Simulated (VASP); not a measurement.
# Ac (Fm-3m) in VASP: further runs

The runs below take Ac through single point, with PBE.

Everything below comes from runs of VASP 6.6.1. Logs are shortened: lines on timing, memory, paths and dates and some standing lists are left out, and cuts for length are marked.

## (1) The undisturbed crystal

The structure is cubic, space group Fm-3m (No. 225). Conventional cell: a = 5.311 Å, b = 5.311 Å, c = 5.311 Å, α = 90.00°, β = 90.00°, γ = 90.00°. Around Ac (site symmetry m-3m) lie 12 Ac at 3.76 Å.

## (2) Single point, PBE (volume scaled by 0.975)

INCAR

```
SYSTEM = Ac
ALGO = Fast
EDIFF = 1E-7
ENCUT = 520
GGA = PE
ISIF = 2
ISMEAR = -1
LASPH = .TRUE.
LCHARG = .FALSE.
LREAL = .FALSE.
LWAVE = .FALSE.
NBANDS = 12
NELM = 80
PREC = Accurate
SIGMA = 0.05
```

KPOINTS

```
k-points
0
G
  13 13 13
  0 0 0
```

POSCAR

```
Ac
1.0
    0.0000000000      2.6331838189      2.6331838189
    2.6331838189      0.0000000000      2.6331838189
    2.6331838189      2.6331838189      0.0000000000
Ac
1
Direct
    0.0000000000      0.0000000000      0.0000000000
```

Potentials or basis: VASP PAW PBE potentials, release 64 (Ac).

Run with:

```console
cat potpaw_PBE.64/Ac/POTCAR > POTCAR
mpirun -np 1 vasp_std > vasp.out
```

OUTCAR:

```text
SYSTEM = Ac
   EDIFF = 1E-7
   ENCUT = 520
   GGA = PE
   ISIF = 2
   ISMEAR = -1
   LASPH = .TRUE.
   LREAL = .FALSE.
   NELM = 80
   PREC = Accurate

 ion  position               nearest neighbor table
   1  0.000  0.000  0.000-

  LATTYP: Found a face centered cubic cell.
 ALAT       =     5.2663676378

  Lattice vectors:

 A1 = (   0.0000000000,   2.6331838189,   2.6331838189)
 A2 = (   2.6331838189,   0.0000000000,   2.6331838189)
 A3 = (   2.6331838189,   2.6331838189,   0.0000000000)

Analysis of symmetry for initial positions (statically):
=====================================================================
 Subroutine PRICEL returns:
 Original cell was already a primitive cell.

 Routine SETGRP: Setting up the symmetry group for a
 face centered cubic supercell.

 Subroutine GETGRP returns: Found 48 space group operations
 (whereof 48 operations were pure point group operations)
 out of a pool of 48 trial point group operations.

The static configuration has the point symmetry O_h .

Analysis of symmetry for dynamics (positions and initial velocities):
=====================================================================
 Subroutine PRICEL returns:
 Original cell was already a primitive cell.

 Routine SETGRP: Setting up the symmetry group for a
 face centered cubic supercell.

 Subroutine GETGRP returns: Found 48 space group operations
 (whereof 48 operations were pure point group operations)
 out of a pool of 48 trial point group operations.

The dynamic configuration has the point symmetry O_h .

 Subroutine INISYM returns: Found 48 space group operations
 (whereof 48 operations are pure point group operations),
 and found     1 'primitive' translations

----------------------------------------------------------------------------------------

                                     Primitive cell

  volume of cell :      36.5152

  direct lattice vectors                    reciprocal lattice vectors
     0.000000000  2.633183819  2.633183819    -0.189884199  0.189884199  0.189884199
     2.633183819  0.000000000  2.633183819     0.189884199 -0.189884199  0.189884199
     2.633183819  2.633183819  0.000000000     0.189884199  0.189884199 -0.189884199

  length of vectors
     3.723884269  3.723884269  3.723884269     0.328889080  0.328889080  0.328889080

  position of ions in fractional coordinates (direct lattice)
     0.000000000  0.000000000  0.000000000

[... 81 lines left out ...]
   ISIF   =      2    stress and relaxation
   ISYM   =      2    0-nonsym 1-usesym 2-fastsym
   POTIM  = 0.5000    time-step for ionic-motion
   TEBEG  =    0.0;   TEEND  =   0.0 temperature during run
   PSTRESS=    0.0 pullay stress
   NELECT =      11.0000    total number of electrons
   NUPDOWN=      -1.0000    fix difference up-down
   EMIN   =  10.00;   EMAX   =-10.00  energy-range for DOS
   EFERMI =   0.00;   METHOD = LEGACY
   ISMEAR =    -1;   SIGMA  =   0.05  broadening in eV -4-tet -1-fermi 0-gaus
   EFERMI_NEDOS =   21; number of points for ismear=-14 and -15
   IALGO  =     68    algorithm
   IMIX   =      4    mixing-type and parameters
     AMIX     =   0.40;   BMIX     =  1.00
     AMIX_MAG =   1.60;   BMIX_MAG =  1.00
  volume/ion in A,a.u.               =      36.52       246.42
  Fermi-wavevector in a.u.,A,eV,Ry     =   1.097441  2.073863 16.386543  1.204377
  Thomas-Fermi vector in A             =   2.233801
   LORBIT       =      0    0 simple, 1 ext, 2 COOP (PROOUT), +10 PAW based schemes
   GGA     = PE    functional components
   LHFCALC =     F    Hartree Fock is set to
   AEXX    =    0.0000 exact exchange contribution
   IVDW    =     0    specifies the selected vdW correction
   LEPSILON=     F    determine dielectric tensor
   LRPA    =     F    only Hartree local field effects (RPA)
 non-spin polarized calculation
 RMM-DIIS sequential band-by-band and
  energy-cutoff  :      520.00
  volume of cell :       36.52
 maximum number of plane-waves:       998
   NGX = 13   NGY = 13   NGZ = 13

 number of electron      11.0000000 magnetization

 Free energy of the ion-electron system (eV)
  ---------------------------------------------------
  ext. energy  EPLUGINS =         0.00000000
  ---------------------------------------------------
  free energy    TOTEN  =        -3.88062348 eV

  energy without entropy =       -3.86910851  energy(sigma->0) =       -3.87486599

 E-fermi :   7.9132     XC(G=0): -10.2910

 val. band max:        7.8675721418   @ k =  -0.1538   0.2308   0.0769
 cond. band min:       7.9447677707   @ k =   0.4615   0.2308   0.0769
 fundamental gap:      0.0771956290
 Fermi energy:         7.9132417245

 k-point     1 :       0.0000    0.0000    0.0000
  band No.  band energies     occupation
      1     -27.4153      2.00000
      2      -6.1112      2.00000
      3      -6.1112      2.00000
      4      -6.1112      2.00000
      5       3.6234      2.00000
      6       9.6174      0.00000
      7       9.6174      0.00000
      8       9.6174      0.00000
      9      10.2955      0.00000
     10      12.0667      0.00000
     11      12.0667      0.00000
     12      12.0667      0.00000
[... 331 lines left out ...]
 k-point    24 :       0.4615    0.1538    0.0000
  band No.  band energies     occupation
      1     -27.1912      2.00000
      2      -8.1627      2.00000
      3      -6.7101      2.00000
      4      -6.5432      2.00000
      5       6.2268      2.00000
      6       8.1449      0.01924
      7       9.5297      0.00000
      8      10.0100      0.00000
      9      11.9245      0.00000
     10      12.2277      0.00000
     11      12.5005      0.00000
     12      14.0228      0.00000

 [... further k-points ...]

------------------------ aborting loop because EDIFF is reached ----------------------------------------

  FORCE on cell =-STRESS in cart. coord.  units (eV):
  Direction    XX          YY          ZZ          XY          YZ          ZX
  --------------------------------------------------------------------------------------
  -------------------------------------------------------------------------------------
  Total        1.6392588      1.6392588      1.6392588      0.0000000     -0.0000000     -0.0000000
  in kB       71.9257812     71.9257812     71.9257812      0.0000000     -0.0000000     -0.0000000
  external PRESSURE =      71.9257812 kB  Pullay stress =       0.0000000 kB

 VOLUME and BASIS-vectors are now :
 -----------------------------------------------------------------------------
  energy-cutoff  :      520.00
  volume of cell :       36.52
      direct lattice vectors                 reciprocal lattice vectors
     0.000000000  2.633183819  2.633183819    -0.189884199  0.189884199  0.189884199
     2.633183819  0.000000000  2.633183819     0.189884199 -0.189884199  0.189884199
     2.633183819  2.633183819  0.000000000     0.189884199  0.189884199 -0.189884199

 POSITION                                       TOTAL-FORCE (eV/Angst)
 -----------------------------------------------------------------------------------
      0.00000      0.00000      0.00000         0.000000      0.000000      0.000000
 -----------------------------------------------------------------------------------
    total drift:                                0.000000      0.000000      0.000000

  FREE ENERGIE OF THE ION-ELECTRON SYSTEM (eV)
  ---------------------------------------------------
  free  energy   TOTEN  =        -3.8806234822 eV

  energy  without entropy=       -3.8691085063  energy(sigma->0) =       -3.87486599
```

OSZICAR:

```text
N       E                     dE             d eps       ncg     rms          rms(c)
DAV:   1     0.883223834987E+02    0.88322E+02   -0.44536E+03  2016   0.802E+02
DAV:   2     0.243597986559E+01   -0.85886E+02   -0.83873E+02  2228   0.205E+02
DAV:   3    -0.371886298253E+01   -0.61548E+01   -0.60215E+01  3384   0.595E+01
[... 22 lines left out ...]
RMM:  26    -0.388062272509E+01   -0.80678E-06   -0.81610E-06  2612   0.791E-03    0.824E-04
RMM:  27    -0.388062312198E+01   -0.39688E-06   -0.36631E-06  2310   0.609E-03    0.919E-04
RMM:  28    -0.388062336063E+01   -0.23865E-06   -0.26687E-06  2021   0.454E-03    0.961E-04
RMM:  29    -0.388062341566E+01   -0.55034E-07   -0.11645E-06  1892   0.362E-03    0.268E-04
RMM:  30    -0.388062348220E+01   -0.66541E-07   -0.84942E-07  1687   0.300E-03
   1 F= -.38806235E+01 E0= -.38748660E+01  d E =-.115150E-01
```

Wall time 45 s (1 thread of Intel Xeon 6975P-C (Granite Rapids), shared host); peak memory 0.19 GiB.

Results:

| Quantity | Value |
| --- | --- |
| Free energy | -3.8806 eV |
| Pressure | 7.2 GPa |
| Band gap on the k mesh | none (metal or under the smearing width) |

Caveat: spin-orbit coupling is left out, which moves the levels of the heavy elements.

(Part 1 of 2 ends here.)
